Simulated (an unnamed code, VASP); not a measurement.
# Cross-check of SnGeP2 between VASP and the unnamed code, part 2 of 2

Wanted: the spread between two codes on one cell, functional and k mesh. The cell is invented: As first built, before any earlier steps moved the atoms: it takes the GeP structure with some of its atoms replaced by other elements, volume scaled by an estimate. It may not be a known or stable phase. The cell comes out of the VASP series on this material, whose earlier steps may have relaxed, scaled or displaced it; both programs get it as it stands.

VASP 6.6.1 and the unnamed code.

So far: Starting point; the unnamed code: zone-centre phonons, PBE with D3(BJ).

## Step 3: VASP: zone-centre phonons, PBE with D3(BJ)

Level of this step: PBE with D3(BJ); plane waves and PAW (Sn_d, Ge_d, P); invented cell (VASP).

The same cell, functional, mesh and smearing now go to VASP, with its own data sets and cutoff.

Lines of VASP's logs that name or quote its potential files are left out.

File INCAR:

```
SYSTEM = SnGeP2
PREC = Accurate
ENCUT = 410
EDIFF = 1E-08
NELM = 100
ISMEAR = 1
SIGMA = 0.2
LREAL = .FALSE.
ALGO = Normal
GGA = PE
IVDW = 12
NBANDS = 25
LORBIT = 11
LWAVE = .FALSE.
LCHARG = .FALSE.
KPAR = 2
IBRION = 6
NFREE = 2
POTIM = 0.015
ISIF = 2
NSW = 1
```

File POSCAR:

```
SnGeP2
1.0
    3.6831089277      0.0000000000      0.0000000000
    0.0000000000      3.6831089277      0.0000000000
    0.0000000000      0.0000000000      5.7864784487
Sn Ge P
1 1 2
Direct
    0.0000000000      0.0000000000      0.0069463039
    0.5000000000      0.5000000000      0.4907288576
    0.5000000000      0.5000000000      0.9069870136
    0.0000000000      0.0000000000      0.4493398248
```

File KPOINTS:

```
Automatic mesh
0
Gamma
11 11 7
0 0 0
```

Potentials, in the order of the species: Sn_d, Ge_d and P (PBE family, release 64).

Started as:

```sh
$ mpirun -np 2 vasp_std
```

Numbers of over 12 decimals in the logs are rounded to 6 here.

What it wrote:

```text
[banner, memory and clock lines left out]
running    2 mpi-ranks, on    1 nodes
 distrk:  each k-point on    1 cores,    2 groups
 distr:  one band on    1 cores,    1 groups

 POSCAR found type information on POSCAR SnGeP
 POSCAR found :  3 types and       4 ions
 LDA part: xc-table for (Slater+PW92), standard interpolation
 POSCAR, INCAR and KPOINTS ok, starting setup
 FFT: planning ... GRIDC
 FFT: planning ... GRID_SOFT
 FFT: planning ... GRID
 WAVECAR not read
 entering main loop
       N       E                     dE             d eps       ncg     rms          rms(c)
DAV:   1     0.276092314743E+03    0.27609E+03   -0.16454E+04  4736   0.247E+03
DAV:   2     0.215615590376E+02   -0.25453E+03   -0.24865E+03  4344   0.557E+02
DAV:   3    -0.176144777503E+02   -0.39176E+02   -0.38678E+02  5232   0.158E+02
DAV:   4    -0.191562228710E+02   -0.15417E+01   -0.15379E+01  5004   0.346E+01
DAV:   5    -0.192004251943E+02   -0.44202E-01   -0.44191E-01  6143   0.590E+00    0.595E+00
DAV:   6    -0.189203703706E+02    0.28005E+00   -0.65327E-01  5636   0.621E+00    0.360E+00
DAV:   7    -0.189038203796E+02    0.16550E-01   -0.20771E-01  5994   0.227E+00    0.124E+00
DAV:   8    -0.189016934854E+02    0.21269E-02   -0.26284E-02  5200   0.140E+00    0.179E-01
DAV:   9    -0.189017055694E+02   -0.12084E-04   -0.21175E-03  5482   0.457E-01    0.836E-02
DAV:  10    -0.189017440892E+02   -0.38520E-04   -0.18943E-04  5663   0.933E-02    0.371E-02
DAV:  11    -0.189017672147E+02   -0.23126E-04   -0.40497E-05  5088   0.482E-02    0.810E-03
DAV:  12    -0.189017676159E+02   -0.40126E-06   -0.35376E-06  5461   0.114E-02    0.698E-03
DAV:  13    -0.189017678460E+02   -0.23008E-06   -0.10069E-06  4739   0.654E-03    0.169E-03
DAV:  14    -0.189017678096E+02    0.36453E-07   -0.10238E-07  4697   0.270E-03    0.110E-03
DAV:  15    -0.189017677738E+02    0.35808E-07   -0.10507E-08  3042   0.741E-04    0.433E-04
DAV:  16    -0.189017677587E+02    0.15113E-07   -0.46432E-09  2489   0.503E-04    0.109E-04
DAV:  17    -0.189017677550E+02    0.36225E-08   -0.11395E-09  2391   0.289E-04
   1 F= -.20488625E+02 E0= -.20489252E+02  d E =0.188186E-02
[... from here on, the cycles between the ionic steps are left out ...]
   2 F= -.20488020E+02 E0= -.20488645E+02  d E =0.187470E-02
   3 F= -.20488020E+02 E0= -.20488645E+02  d E =0.187469E-02
   9 F= -.20485890E+02 E0= -.20486469E+02  d E =0.173538E-02
  10 F= -.20487950E+02 E0= -.20488575E+02  d E =0.187404E-02
  11 F= -.20487950E+02 E0= -.20488575E+02  d E =0.187402E-02
  12 F= -.20488308E+02 E0= -.20488914E+02  d E =0.181627E-02
  13 F= -.20487082E+02 E0= -.20487718E+02  d E =0.191030E-02
  14 F= -.20488439E+02 E0= -.20489067E+02  d E =0.188467E-02
  15 F= -.20488439E+02 E0= -.20489067E+02  d E =0.188467E-02
  16 F= -.20487228E+02 E0= -.20487913E+02  d E =0.205502E-02
 Finite differences progress:
  Degree of freedom:   8/  8
  Displacement:        1/  2
  Total:              15/ 16
 bond charge predicted
       N       E                     dE             d eps       ncg     rms          rms(c)
DAV:   1    -0.188990391449E+02    0.13827E-02   -0.45186E-01  4208   0.220E+00    0.199E-01
DAV:   2    -0.189011946169E+02   -0.21555E-02   -0.23293E-02  5369   0.792E-01    0.572E-02
DAV:   3    -0.189011735534E+02    0.21064E-04   -0.45991E-04  5326   0.128E-01    0.346E-02
DAV:   4    -0.189011625186E+02    0.11035E-04   -0.77923E-05  5923   0.473E-02    0.120E-02
DAV:   5    -0.189011640573E+02   -0.15387E-05   -0.11014E-05  5235   0.179E-02    0.830E-03
DAV:   6    -0.189011642361E+02   -0.17880E-06   -0.40675E-07  5803   0.431E-03    0.441E-03
DAV:   7    -0.189011641318E+02    0.10432E-06   -0.43919E-07  4500   0.303E-03    0.862E-04
DAV:   8    -0.189011641325E+02   -0.63210E-09   -0.70487E-08  4420   0.134E-03
  17 F= -.20488072E+02 E0= -.20488634E+02  d E =0.168731E-02
 Finite differences progress:
  Degree of freedom:   8/  8
  Displacement:        2/  2
  Total:              16/ 16
```

Hardware: 2 MPI ranks of Intel Xeon Platinum 8488C (Sapphire Rapids), shared host.

Parts of OUTCAR (step 3):

```text
ion  position               nearest neighbor table
   1  0.000  0.000  0.007-   4 2.56   3 2.67   3 2.67   3 2.67   3 2.67   4 3.23
   2  0.500  0.500  0.491-   3 2.41   4 2.62   4 2.62   4 2.62   4 2.62
   3  0.500  0.500  0.907-   2 2.41   1 2.67   1 2.67   1 2.67   1 2.67
   4  0.000  0.000  0.449-   1 2.56   2 2.62   2 2.62   2 2.62   2 2.62   1 3.23

  LATTYP: Found a simple tetragonal cell.
 ALAT       =     3.6831089277
 C/A-ratio  =     1.5710853418

 Subroutine GETGRP returns: Found  8 space group operations
 (whereof  8 operations were pure point group operations)

The static configuration has the point symmetry C_4v.

 Found     84 irreducible k-points:

   k-points           NKPTS =     84   k-points in BZ     NKDIM =     84   number of bands    NBANDS=     25

   dimension x,y,z NGX =    24 NGY =   24 NGZ =   40
   dimension x,y,z NGXF=    48 NGYF=   48 NGZF=   80

   ENCUT  =  410.0 eV  30.13 Ry    5.49 a.u.   6.08  6.08  9.55*2*pi/ulx,y,z

   NELECT =      38.0000    total number of electrons

 k-points in reciprocal lattice and weights: Automatic mesh
   0.00000000  0.00000000  0.00000000       0.001
   0.09090909  0.00000000  0.00000000       0.005
   0.18181818  0.00000000  0.00000000       0.005
   0.27272727  0.00000000  0.00000000       0.005
   0.36363636  0.00000000  0.00000000       0.005
   0.45454545  0.00000000  0.00000000       0.005
   0.09090909  0.09090909  0.00000000       0.005
   0.18181818  0.09090909  0.00000000       0.009
   0.27272727  0.09090909  0.00000000       0.009
[...]
24      12.4164      0.00000
     25      13.3743      0.00000

 k-point     3 :       0.1818    0.0000    0.0000
  band No.  band energies     occupation
    ...
     15       3.5673      2.00000
     16       4.7244      2.00000
     17       5.9209      2.00000
     18       6.3303      2.00000
     19       6.6297      2.00000
     20       8.5514     -0.00000
     21      11.3055     -0.00000
     22      11.5535     -0.00000
     23      11.8440      0.00000
     24      12.5312      0.00000
    ...

 k-point     4 :       0.2727    0.0000    0.0000
  band No.  band energies     occupation
    ...
     15       2.3124      2.00000
     16       5.1650      2.00000
     17       5.2976      2.00000
     18       6.9714      2.00000
     19       6.9729      2.00000
     20       9.3697     -0.00000
     21      10.5456     -0.00000
     22      11.0683     -0.00000
     23      12.1839      0.00000
     24      12.6408      0.00000
    ...

 k-point     5 :       0.3636    0.0000    0.0000
  band No.  band energies     occupation
    ...
     15       2.2900      2.00000
     16       4.4589      2.00000
     17       5.7541      2.00000
     18       7.2531      2.00351
     19       7.7221      1.10056
     20       9.7016     -0.00000
     21      10.1044     -0.00000
     22      10.4074     -0.00000
     23      11.5049     -0.00000
     24      11.9127      0.00000
    ...

 Edisp (eV)   -1.58691

  Total      -0.15211    -0.15211     0.71828     0.00000     0.00000     0.00000
  in kB      -3.10479    -3.10479    14.66093     0.00000     0.00000     0.00000
  external pressure =        2.82 kB  Pullay stress =        0.00 kB

  energy-cutoff  :      410.00
  volume of cell :       78.50
      direct lattice vectors                 reciprocal lattice vectors
     3.683108928  0.000000000  0.000000000     0.271509754  0.000000000  0.000000000
     0.000000000  3.683108928  0.000000000     0.000000000  0.271509754  0.000000000
     0.000000000  0.000000000  5.786478449     0.000000000  0.000000000  0.172816681

 POSITION                                       TOTAL-FORCE (eV/Angst)
 -----------------------------------------------------------------------------------
      0.00000      0.00000      0.04019        -0.000000      0.000000     -0.229600
      1.84155      1.84155      2.83959         0.000000      0.000000      0.109111
      1.84155      1.84155      5.24826         0.000000      0.000000      0.016609
      0.00000      0.00000      2.58510         0.000000      0.000000      0.103880
 -----------------------------------------------------------------------------------
    total drift:                               -0.000000     -0.000000      0.002568

  FREE ENERGIE OF THE ION-ELECTRON SYSTEM (eV)
  ---------------------------------------------------
  free  energy   TOTEN  =       -20.4880716378 eV

  energy  without entropy=      -20.4897589516  energy(sigma->0) =      -20.48863408

 Eigenvectors and eigenvalues of the dynamical matrix
 ----------------------------------------------------

   1 f  =    9.236190 THz    58.032696 2PiTHz  308.086152 cm-1    38.197797 meV
             X         Y         Z           dx          dy          dz
      0.000000  0.000000  0.040195     0.000000   -0.000000   -0.174145
      1.841554  1.841554  2.839592    -0.000000    0.000000    0.261562
      1.841554  1.841554  5.248261    -0.000000    0.000000   -0.700707
      0.000000  0.000000  2.600095     0.000000   -0.000000    0.640523

   2 f  =    8.591889 THz    53.984430 2PiTHz  286.594565 cm-1    35.533181 meV
             X         Y         Z           dx          dy          dz
      0.000000  0.000000  0.040195     0.000000   -0.000000    0.315587
      1.841554  1.841554  2.839592    -0.000000    0.000000    0.391384
      1.841554  1.841554  5.248261    -0.000000    0.000000   -0.545387
      0.000000  0.000000  2.600095     0.000000   -0.000000   -0.670654

   3 f  =    7.541758 THz    47.386265 2PiTHz  251.565976 cm-1    31.190192 meV
             X         Y         Z           dx          dy          dz
      0.000000  0.000000  0.040195    -0.276675    0.301839    0.000000
      1.841554  1.841554  2.839592    -0.033780    0.036853    0.000000
      1.841554  1.841554  5.248261     0.615136   -0.671083   -0.000000
      0.000000  0.000000  2.600095    -0.022406    0.024444   -0.000000

   4 f  =    7.541758 THz    47.386265 2PiTHz  251.565976 cm-1    31.190192 meV
             X         Y         Z           dx          dy          dz
      0.000000  0.000000  0.040195     0.301839    0.276675    0.000000
      1.841554  1.841554  2.839592     0.036853    0.033780    0.000000
      1.841554  1.841554  5.248261    -0.671083   -0.615136   -0.000000
      0.000000  0.000000  2.600095     0.024444    0.022406    0.000000

   5 f  =    4.061999 THz    25.522290 2PiTHz  135.493691 cm-1    16.799069 meV
             X         Y         Z           dx          dy          dz
      0.000000  0.000000  0.040195    -0.042525   -0.035497    0.000000
      1.841554  1.841554  2.839592    -0.372715   -0.311120   -0.000000
      1.841554  1.841554  5.248261    -0.015203   -0.012691   -0.000000
      0.000000  0.000000  2.600095     0.669620    0.558959    0.000000

   6 f  =    4.061999 THz    25.522290 2PiTHz  135.493691 cm-1    16.799069 meV
             X         Y         Z           dx          dy          dz
      0.000000  0.000000  0.040195    -0.035497    0.042525   -0.000000
      1.841554  1.841554  2.839592    -0.311120    0.372715   -0.000000
      1.841554  1.841554  5.248261    -0.012691    0.015203    0.000000
      0.000000  0.000000  2.600095     0.558959   -0.669620    0.000000

   7 f  =    3.931331 THz    24.701281 2PiTHz  131.135088 cm-1    16.258672 meV
             X         Y         Z           dx          dy          dz
      0.000000  0.000000  0.040195     0.000000    0.000000    0.633755
      1.841554  1.841554  2.839592     0.000000    0.000000   -0.701240
      1.841554  1.841554  5.248261     0.000000    0.000000   -0.298699
      0.000000  0.000000  2.600095    -0.000000   -0.000000    0.131896

   8 f  =    1.990760 THz    12.508315 2PiTHz   66.404612 cm-1     8.233119 meV
             X         Y         Z           dx          dy          dz
      0.000000  0.000000  0.040195    -0.300419   -0.530085   -0.000000
      1.841554  1.841554  2.839592     0.336417    0.593603    0.000000
      1.841554  1.841554  5.248261    -0.110613   -0.195176    0.000000
      0.000000  0.000000  2.600095     0.165662    0.292309   -0.000000

   9 f  =    1.990760 THz    12.508315 2PiTHz   66.404612 cm-1     8.233119 meV
             X         Y         Z           dx          dy          dz
      0.000000  0.000000  0.040195    -0.530085    0.300419   -0.000000
      1.841554  1.841554  2.839592     0.593603   -0.336417    0.000000
      1.841554  1.841554  5.248261    -0.195176    0.110613    0.000000
      0.000000  0.000000  2.600095     0.292309   -0.165662    0.000000

  10 f/i=    0.003706 THz     0.023288 2PiTHz    0.123634 cm-1     0.015329 meV
             X         Y         Z           dx          dy          dz
      0.000000  0.000000  0.040195     0.000000   -0.000000    0.684422
      1.841554  1.841554  2.839592     0.000000   -0.000000    0.535413
      1.841554  1.841554  5.248261     0.000000   -0.000000    0.349776
      0.000000  0.000000  2.600095     0.000000   -0.000000    0.350081

  11 f/i=    0.025550 THz     0.160538 2PiTHz    0.852271 cm-1     0.105668 meV
             X         Y         Z           dx          dy          dz
      0.000000  0.000000  0.040195     0.137372   -0.662694   -0.000000
      1.841554  1.841554  2.839592     0.110478   -0.532956   -0.000000
      1.841554  1.841554  5.248261     0.070470   -0.339952   -0.000000
      0.000000  0.000000  2.600095     0.071817   -0.346450   -0.000000

  12 f/i=    0.025550 THz     0.160538 2PiTHz    0.852271 cm-1     0.105668 meV
             X         Y         Z           dx          dy          dz
      0.000000  0.000000  0.040195    -0.662694   -0.137372    0.000000
      1.841554  1.841554  2.839592    -0.532956   -0.110478    0.000000
      1.841554  1.841554  5.248261    -0.339952   -0.070470    0.000000
      0.000000  0.000000  2.600095    -0.346450   -0.071817    0.000000

 ELASTIC MODULI CONTR FROM IONIC RELAXATION (kBar)
 Direction    XX          YY          ZZ          XY          YZ          ZX
 --------------------------------------------------------------------------------
 XX         -53.2685    -53.2685    170.9474      0.0000      0.0000     -0.0000
 YY         -53.2685    -53.2685    170.9474      0.0000      0.0000     -0.0000
 ZZ         170.9474    170.9474   -898.8281      0.0000     -0.0000      0.0000
 XY           0.0000      0.0000      0.0000      0.0000      0.0000      0.0000
 YZ           0.0000      0.0000     -0.0000      0.0000    -43.5545     -0.0000
 ZX          -0.0000     -0.0000      0.0000      0.0000     -0.0000    -43.5545
 --------------------------------------------------------------------------------

 total charge
# of ion       s       p       d       tot
------------------------------------------
    1        1.182   1.074  10.055  12.311
    2        1.204   0.985  10.049  12.238
    3        1.060   1.433   0.000   2.493
    4        1.079   1.370   0.000   2.450
--------------------------------------------------
tot          4.526   4.862  20.104  29.492

[... 1 further part left out ...]
```

The last energy, forces, stress and levels in OUTCAR belong to the last displaced cell, not to the cell of POSCAR.

## Step 4: Side by side

Known differences besides the PAW data sets themselves: the cutoff is 420 eV in the unnamed code and 410 eV in VASP; VASP leaves aspherical gradient terms in its spheres out (LASPH is not set), the unnamed code keeps them; the unnamed code takes the dispersion share of the force constants at frozen C6 weights, VASP differentiates the full forces; VASP uses finite displacements, the unnamed code perturbation theory. Total energies have different zeros and are not compared.

Compared:

```csv
quantity,unnamed code,VASP,difference
mode 4 to 5 (cm⁻¹),66.3,66.4,-0.20 %
mode 6 (cm⁻¹),131.2,131.1,+0.05 %
mode 7 to 8 (cm⁻¹),136.7,135.5,+0.88 %
mode 9 to 10 (cm⁻¹),252.2,251.6,+0.24 %
mode 11 (cm⁻¹),287.6,286.6,+0.34 %
mode 12 (cm⁻¹),308.9,308.1,+0.27 %
```

## Step 5: Summary of results

```
difference in mode 7 to 8 (zone-centre phonons, PBE with D3(BJ)) : 0.88 %
```

In words: The difference in mode 7 to 8 is 0.88 % (zone-centre phonons, PBE with D3(BJ)), within the 3 % picked in this series as the mark of a large difference. How closely two codes agree says nothing of how well the functional describes the real material.

[Lines on the potential files, build, host, timing and source positions are cut from VASP's logs without a mark.]

[Logs are printed without paths, hosts, clocks, repeated set-up lines and the standing remarks that a program may print on its own settings, such as how far it seeks lower states.]

[Hosts, paths, dates, database ids (printed as entryN), source tags and the programs' standing remarks are cut or masked in the printed files.]
